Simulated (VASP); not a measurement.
# BaPbO3 (Imma) in VASP: further runs, part 2 of 2

VASP 6.6.1. Earlier steps stand in the parts before.

### 3 Single point, PBEsol (16.61 Å³/atom)

This run uses another cell than the first one, of 16.61 Å³/atom.

Contents of INCAR:

```
PREC = Accurate
ENCUT = 520
EDIFF = 1E-6
ISMEAR = 0
SIGMA = 0.01
LREAL = False
LASPH = True
NELM = 100
ALGO = Normal
ISIF = 2
LWAVE = False
LCHARG = False
GGA = PS
NBANDS = 53
```

Contents of KPOINTS:

```
regular mesh
0
Gamma
  8 8 8
```

Contents of POSCAR:

```
BaPbO3
1.0
   -3.0739901516      4.3490340258      3.1051583325
    3.0739901516     -4.3490340258      3.1051583325
    3.0739901516      4.3490340258     -3.1051583325
Ba Pb O
2 2 6
Direct
    0.2402254314      0.9902254314      0.2500000000
    0.7597745686      0.0097745686      0.7500000000
    0.5000000000      0.5000000000      0.0000000000
    0.0000000000      0.5000000000      0.5000000000
    0.2063266456      0.5000000000      0.2063266456
    0.7936733544      0.0000000000      0.2936733544
    0.7936733544      0.5000000000      0.7936733544
    0.2063266456      0.0000000000      0.7063266456
    0.6767680945      0.4267680945      0.2500000000
    0.3232319055      0.5732319055      0.7500000000
```

Potentials or basis: VASP PAW PBE potentials, release 64 (Ba_sv, Pb_d, O).

Run with:

```
$ cat potpaw_PBE.64/Ba_sv/POTCAR potpaw_PBE.64/Pb_d/POTCAR potpaw_PBE.64/O/POTCAR > POTCAR
$ mpirun -np 1 vasp_std > vasp.out
```

OUTCAR:

```text
PREC = Accurate
   ENCUT = 520
   EDIFF = 1E-6
   ISMEAR = 0
   LREAL = False
   LASPH = True
   NELM = 100
   ISIF = 2
   GGA = PS

 ion  position               nearest neighbor table
   1  0.240  0.990  0.250-   9 2.71   6 2.79   7 2.79   8 2.79   5 2.79  10 3.12  10 3.12   3 3.74
                             4 3.74   4 3.77   4 3.77   3 3.77   3 3.77   4 3.84   3 3.84   2 4.28
   2  0.760  0.010  0.750-  10 2.71   6 2.79   7 2.79   8 2.79   5 2.79   9 3.12   9 3.12   3 3.74
                             4 3.74   4 3.77   3 3.77   4 3.77   3 3.77   4 3.84   3 3.84   1 4.28
   3  0.500  0.500  0.000-   5 2.22   6 2.22   7 2.22   8 2.22  10 2.22   9 2.22   1 3.74   2 3.74
                             1 3.77   2 3.77   1 3.77   2 3.77   1 3.84   2 3.84
   4  0.000  0.500  0.500-   5 2.22   7 2.22   8 2.22   6 2.22  10 2.22   9 2.22   1 3.74   2 3.74
                             2 3.77   2 3.77   1 3.77   1 3.77   2 3.84   1 3.84
   5  0.206  0.500  0.206-   3 2.22   4 2.22   1 2.79   2 2.79
   6  0.794  0.000  0.294-   4 2.22   3 2.22   1 2.79   2 2.79
   7  0.794  0.500  0.794-   3 2.22   4 2.22   1 2.79   2 2.79
   8  0.206  0.000  0.706-   3 2.22   4 2.22   1 2.79   2 2.79
   9  0.677  0.427  0.250-   3 2.22   4 2.22   1 2.71   2 3.12   2 3.12
  10  0.323  0.573  0.750-   3 2.22   4 2.22   2 2.71   1 3.12   1 3.12

  LATTYP: Found a body centered orthorhombic cell.
 ALAT       =     6.1479803032
 B/A-ratio  =     1.0101393236
 C/A-ratio  =     1.4147846321

  Lattice vectors:

 A1 = (   3.0739901516,  -4.3490340258,  -3.1051583325)
 A2 = (  -3.0739901516,  -4.3490340258,   3.1051583325)
 A3 = (  -3.0739901516,   4.3490340258,  -3.1051583325)

Analysis of symmetry for initial positions (statically):
=====================================================================
 Subroutine PRICEL returns:
 Original cell was already a primitive cell.

 Routine SETGRP: Setting up the symmetry group for a
 body centered orthorhombic supercell.

 Subroutine GETGRP returns: Found  8 space group operations
 (whereof  4 operations were pure point group operations)
 out of a pool of  8 trial point group operations.

The static configuration has the point symmetry C_2h.
 The point group associated with its full space group is D_2h.

Analysis of symmetry for dynamics (positions and initial velocities):
=====================================================================
 Subroutine PRICEL returns:
 Original cell was already a primitive cell.

 Routine SETGRP: Setting up the symmetry group for a
 body centered orthorhombic supercell.

 Subroutine GETGRP returns: Found  8 space group operations
 (whereof  4 operations were pure point group operations)
 out of a pool of  8 trial point group operations.

The dynamic configuration has the point symmetry C_2h.
 The point group associated with its full space group is D_2h.

 Subroutine INISYM returns: Found  8 space group operations
 (whereof  4 operations are pure point group operations),
 and found     1 'primitive' translations

----------------------------------------------------------------------------------------

                                     Primitive cell

  volume of cell :     166.0501

  direct lattice vectors                    reciprocal lattice vectors
    -3.073990152  4.349034026  3.105158332     0.000000000  0.114968059  0.161022385
     3.073990152 -4.349034026  3.105158332     0.162655043  0.000000000  0.161022385
     3.073990152  4.349034026 -3.105158332     0.162655043  0.114968059  0.000000000

[... 86 lines left out ...]
   ions per type =               2   2   6
   NGX,Y,Z   is equivalent  to a cutoff of  12.94, 12.94, 12.94 a.u.
   NGXF,Y,Z  is equivalent  to a cutoff of  25.89, 25.89, 25.89 a.u.
 SYSTEM =  unknown system
   PREC   = accura    normal or accurate (medium, high low for compatibility)
   ISTART =      0    job   : 0-new  1-cont  2-samecut
   ICHARG =      2    charge: 1-file 2-atom 10-const
   ISPIN  =      1    spin polarized calculation?
   LNONCOLLINEAR =      F non collinear calculations
   LSORBIT =      F    spin-orbit coupling
   LASPH  =      T    aspherical Exc in radial PAW
   ENCUT  =  520.0 eV  38.22 Ry    6.18 a.u.  11.46 11.46 11.46*2*pi/ulx,y,z
   NELM   =    100;   NELMIN=  2; NELMDL= -5     # of ELM steps
   EDIFF  = 0.1E-05   stopping-criterion for ELM
   LREAL  =      F    real-space projection
   EDIFFG = 0.1E-04   stopping-criterion for IOM
   NSW    =      0    number of steps for IOM
   IBRION =     -1    ionic relax: 0-MD 1-quasi-New 2-CG
   NFREE  =      0    steps in history (QN), initial steepest desc. (CG)
   ISIF   =      2    stress and relaxation
   ISYM   =      2    0-nonsym 1-usesym 2-fastsym
   POTIM  = 0.5000    time-step for ionic-motion
   TEBEG  =    0.0;   TEEND  =   0.0 temperature during run
   PSTRESS=    0.0 pullay stress
   NELECT =      84.0000    total number of electrons
   NUPDOWN=      -1.0000    fix difference up-down
   EMIN   =  10.00;   EMAX   =-10.00  energy-range for DOS
   EFERMI =   0.00;   METHOD = LEGACY
   ISMEAR =     0;   SIGMA  =   0.01  broadening in eV -4-tet -1-fermi 0-gaus
   EFERMI_NEDOS =   21; number of points for ismear=-14 and -15
   IALGO  =     38    algorithm
   IMIX   =      4    mixing-type and parameters
     AMIX     =   0.40;   BMIX     =  1.00
     AMIX_MAG =   1.60;   BMIX_MAG =  1.00
  volume/ion in A,a.u.               =      16.61       112.06
  Fermi-wavevector in a.u.,A,eV,Ry     =   1.304432  2.465020 23.150911  1.701544
  Thomas-Fermi vector in A             =   2.435369
   LORBIT       =      0    0 simple, 1 ext, 2 COOP (PROOUT), +10 PAW based schemes
   GGA     = PS    functional components
   LHFCALC =     F    Hartree Fock is set to
   AEXX    =    0.0000 exact exchange contribution
   IVDW    =     0    specifies the selected vdW correction
   LEPSILON=     F    determine dielectric tensor
   LRPA    =     F    only Hartree local field effects (RPA)
 non-spin polarized calculation
 Gauss-broadening in eV      SIGMA  =   0.01
  energy-cutoff  :      520.00
  volume of cell :      166.05
 maximum number of plane-waves:      4505
 NGX is ok and might be reduce to    48
   NGX = 23   NGY = 23   NGZ = 23

 number of electron      83.9999985 magnetization

 Free energy of the ion-electron system (eV)
  ---------------------------------------------------
  ext. energy  EPLUGINS =         0.00000000
  ---------------------------------------------------
  free energy    TOTEN  =       -60.92017135 eV

  energy without entropy =      -60.92017135  energy(sigma->0) =      -60.92017135

 E-fermi :   2.8884     XC(G=0): -10.5723

 val. band max:        2.7800906889   @ k =  -0.0000   0.5000   0.0000
 cond. band min:       2.9603271550   @ k =   0.0000   0.0000   0.0000
 fundamental gap:      0.1802364661
 Fermi energy:         2.8883523387

 k-point     1 :       0.0000    0.0000    0.0000
  band No.  band energies     occupation
      1     -22.1686      2.00000
      2     -22.0748      2.00000
      3     -14.4123      2.00000
      4     -14.4106      2.00000
      5     -14.0764      2.00000
      6     -13.1948      2.00000
[... 1333 lines left out ...]
     52      10.6250      0.00000
     53      10.7767      0.00000

 [... further k-points ...]

------------------------ aborting loop because EDIFF is reached ----------------------------------------

  FORCE on cell =-STRESS in cart. coord.  units (eV):
  Direction    XX          YY          ZZ          XY          YZ          ZX
  --------------------------------------------------------------------------------------
  -------------------------------------------------------------------------------------
  Total       -5.1225632     -5.0120357     -4.8895933      0.0000000      0.0000000      0.0000000
  in kB      -49.4263897    -48.3599367    -47.1785188      0.0000000      0.0000000      0.0000000
  external PRESSURE =     -48.3216151 kB  Pullay stress =       0.0000000 kB

 VOLUME and BASIS-vectors are now :
 -----------------------------------------------------------------------------
  energy-cutoff  :      520.00
  volume of cell :      166.05
      direct lattice vectors                 reciprocal lattice vectors
    -3.073990152  4.349034026  3.105158332     0.000000000  0.114968059  0.161022385
     3.073990152 -4.349034026  3.105158332     0.162655043  0.000000000  0.161022385
     3.073990152  4.349034026 -3.105158332     0.162655043  0.114968059  0.000000000

 POSITION                                       TOTAL-FORCE (eV/Angst)
 -----------------------------------------------------------------------------------
      3.07399     -2.17452      3.04446         0.000000     -0.000000      0.034935
      0.00000      6.52355      0.06070        -0.000000     -0.000000     -0.034935
      0.00000      0.00000      3.10516        -0.000000     -0.000000      0.000000
      3.07399      0.00000      0.00000        -0.000000     -0.000000      0.000000
      1.53700     -0.37987      1.55258        -0.000000      0.053632      0.000000
     -1.53700      4.72891      1.55258        -0.000000     -0.053632      0.000000
      1.53700      4.72891      1.55258        -0.000000     -0.053632      0.000000
      1.53700      3.96916     -1.55258        -0.000000      0.053632      0.000000
      0.00000      2.17452      2.65037        -0.000000     -0.000000      0.058250
      3.07399      2.17452      0.45479         0.000000     -0.000000     -0.058250
 -----------------------------------------------------------------------------------
    total drift:                                0.000000     -0.000000      0.000000

  FREE ENERGIE OF THE ION-ELECTRON SYSTEM (eV)
  ---------------------------------------------------
  free  energy   TOTEN  =       -60.9201713527 eV

  energy  without entropy=      -60.9201713527  energy(sigma->0) =      -60.92017135
```

Wall time 10 min (1 thread of Intel Xeon Platinum 8559C (Emerald Rapids), shared host); peak memory 0.8 GiB.

What came out:

- Free energy: -60.9202 eV
- Pressure: -4.8 GPa
- Largest force: 0.058 eV/Å
- Band gap on the k mesh: 0.18 eV (least direct gap 0.27 eV)

Forces in eV/Å, atoms in the order of the input:
```
Ba   0.000  0.000  0.035
Ba   0.000  0.000 -0.035
Pb   0.000  0.000  0.000
Pb   0.000  0.000  0.000
O    0.000  0.054  0.000
O    0.000 -0.054  0.000
O    0.000 -0.054  0.000
O    0.000  0.054  0.000
O    0.000  0.000  0.058
O    0.000  0.000 -0.058
```

Levels at points of the mesh, in eV from the valence-band top:
| k point | band 40 | band 41 | band 42 | band 43 | band 44 | band 45 |
| --- | --- | --- | --- | --- | --- | --- |
| (0.00, 0.00, 0.00) | -0.34 | -0.30 | -0.08 | 0.18 | 4.57 | 4.90 |
| (0.50, 0.00, 0.00) | -0.40 | -0.34 | -0.22 | 1.99 | 2.12 | 6.09 |
| (0.00, 0.50, 0.00) | -0.59 | -0.26 | 0.00 | 2.49 | 4.05 | 5.88 |
| (0.50, 0.50, 0.00) | -0.49 | -0.36 | -0.36 | 2.19 | 2.19 | 6.36 |
| (0.50, 0.50, 0.50) | -0.57 | -0.20 | -0.05 | 2.38 | 4.04 | 6.26 |

Caveat: the cell stands under tension; the PAW data sets were made with another functional, which shifts forces and pressure a little; spin-orbit coupling is left out, which moves the levels of the heavy elements. A k mesh can miss the band edges.

### 4 Single point, PBEsol

This run uses another cell than the first one, of 15.67 Å³/atom.

Contents of INCAR:

```
SYSTEM = BaPbO3
PREC = Accurate
ENCUT = 520
EDIFF = 1E-7
ISMEAR = 0
SIGMA = 0.01
LREAL = .FALSE.
LASPH = .TRUE.
NELM = 60
ALGO = Normal
ISIF = 2
LWAVE = .FALSE.
LCHARG = .FALSE.
GGA = PS
NBANDS = 53
```

Contents of KPOINTS:

```
Automatic mesh
0
G
  8 8 8
  0 0 0
```

Contents of POSCAR:

```
BaPbO3
1.0
   -3.0107601311      4.2569930012      3.0555828882
    3.0107601311     -4.2569930012      3.0555828882
    3.0107601311      4.2569930012     -3.0555828882
Ba Pb O
2 2 6
Direct
    0.2429681488      0.9929681488      0.2500000000
    0.7570318512      0.0070318512      0.7500000000
    0.5000000000      0.5000000000      0.0000000000
    0.0000000000      0.5000000000      0.5000000000
    0.2072695660      0.5000000000      0.2072695660
    0.7927304340      0.0000000000      0.2927304340
    0.7927304340      0.5000000000      0.7927304340
    0.2072695660      0.0000000000      0.7072695660
    0.6760428167      0.4260428167      0.2500000000
    0.3239571833      0.5739571833      0.7500000000
```

Run with:

```
$ cat potpaw_PBE.64/Ba_sv/POTCAR potpaw_PBE.64/Pb_d/POTCAR potpaw_PBE.64/O/POTCAR > POTCAR
$ mpirun -np 1 vasp_std > vasp.out
```

Wall time 27 min (1 thread of Oxide Virtual Turin-like, shared host); peak memory 0.73 GiB.

Results (log left out):

| Property | Result |
| --- | --- |
| Free energy | -61.0338 eV |
| Pressure | 1.1 GPa |
| Largest force | 0.080 eV/Å |
| Band gap on the k mesh | 0.27 eV (least direct gap 0.28 eV) |

Forces in eV/Å, atoms in the order of the input:
```
Ba   0.000  0.000  0.019
Ba   0.000  0.000 -0.019
Pb   0.000  0.000  0.000
Pb   0.000  0.000  0.000
O    0.000  0.061  0.000
O    0.000 -0.061  0.000
O    0.000 -0.061  0.000
O    0.000  0.061  0.000
O    0.000  0.000  0.080
O    0.000  0.000 -0.080
```

Stress tensor (GPa, compression positive):
```
0.94 0.00 0.00
0.00 0.98 0.00
0.00 0.00 1.30
```

Levels at points of the mesh, in eV from the valence-band top:
```
           k point  band 38  band 39  band 40  band 41  band 42  band 43  band 44  band 45  band 46  band 47
(0.00, 0.00, 0.00)    -0.41    -0.40    -0.32    -0.19    -0.01     0.27     4.70     5.08     5.11     5.22
(0.50, 0.00, 0.00)    -0.51    -0.49    -0.43    -0.34    -0.22     2.43     2.53     6.31     6.58     6.63
(0.00, 0.50, 0.00)    -0.69    -0.65    -0.62    -0.15     0.00     2.94     4.61     6.13     6.59     6.84
(0.50, 0.50, 0.00)    -0.74    -0.53    -0.53    -0.39    -0.39     2.61     2.61     6.57     6.57     6.81
(0.50, 0.50, 0.50)    -0.76    -0.70    -0.60    -0.15    -0.03     2.82     4.61     6.54     6.97     7.05
```

Caveat: the PAW data sets were made with another functional, which shifts forces and pressure a little; spin-orbit coupling is left out, which moves the levels of the heavy elements. A k mesh can miss the band edges.

### 5 The runs side by side

| cell | gap on the mesh (eV) | pressure (GPa) | largest force (eV/Å) |
| --- | --- | --- | --- |
| a = 6.104 Å, angles 120.2, 90.4, 119.4°, 10 atoms, atomic positions A | 0.22 | -2.2 | 0.07 |
| a = 6.165 Å, angles 120.2, 90.3, 119.5°, 10 atoms, atomic positions B | 0.18 | -4.8 | 0.06 |
| a = 6.043 Å, angles 120.2, 90.4, 119.3°, 10 atoms, atomic positions C | 0.27 | 1.1 | 0.08 |

Alike in all rows: task single point; level PBEsol; potentials or basis VASP PAW PBE potentials, release 64 (Ba_sv, Pb_d, O); no spin polarisation; k mesh 8 × 8 × 8; cutoff (eV) 520; smearing gaussian 0.01 eV.

Caveats: the PAW data sets were made with another functional, which shifts forces and pressure a little; spin-orbit coupling is left out, which moves the levels of the heavy elements; the cell stands under tension (at least some runs).

Absolute energies hang on the potentials; compare differences alone.
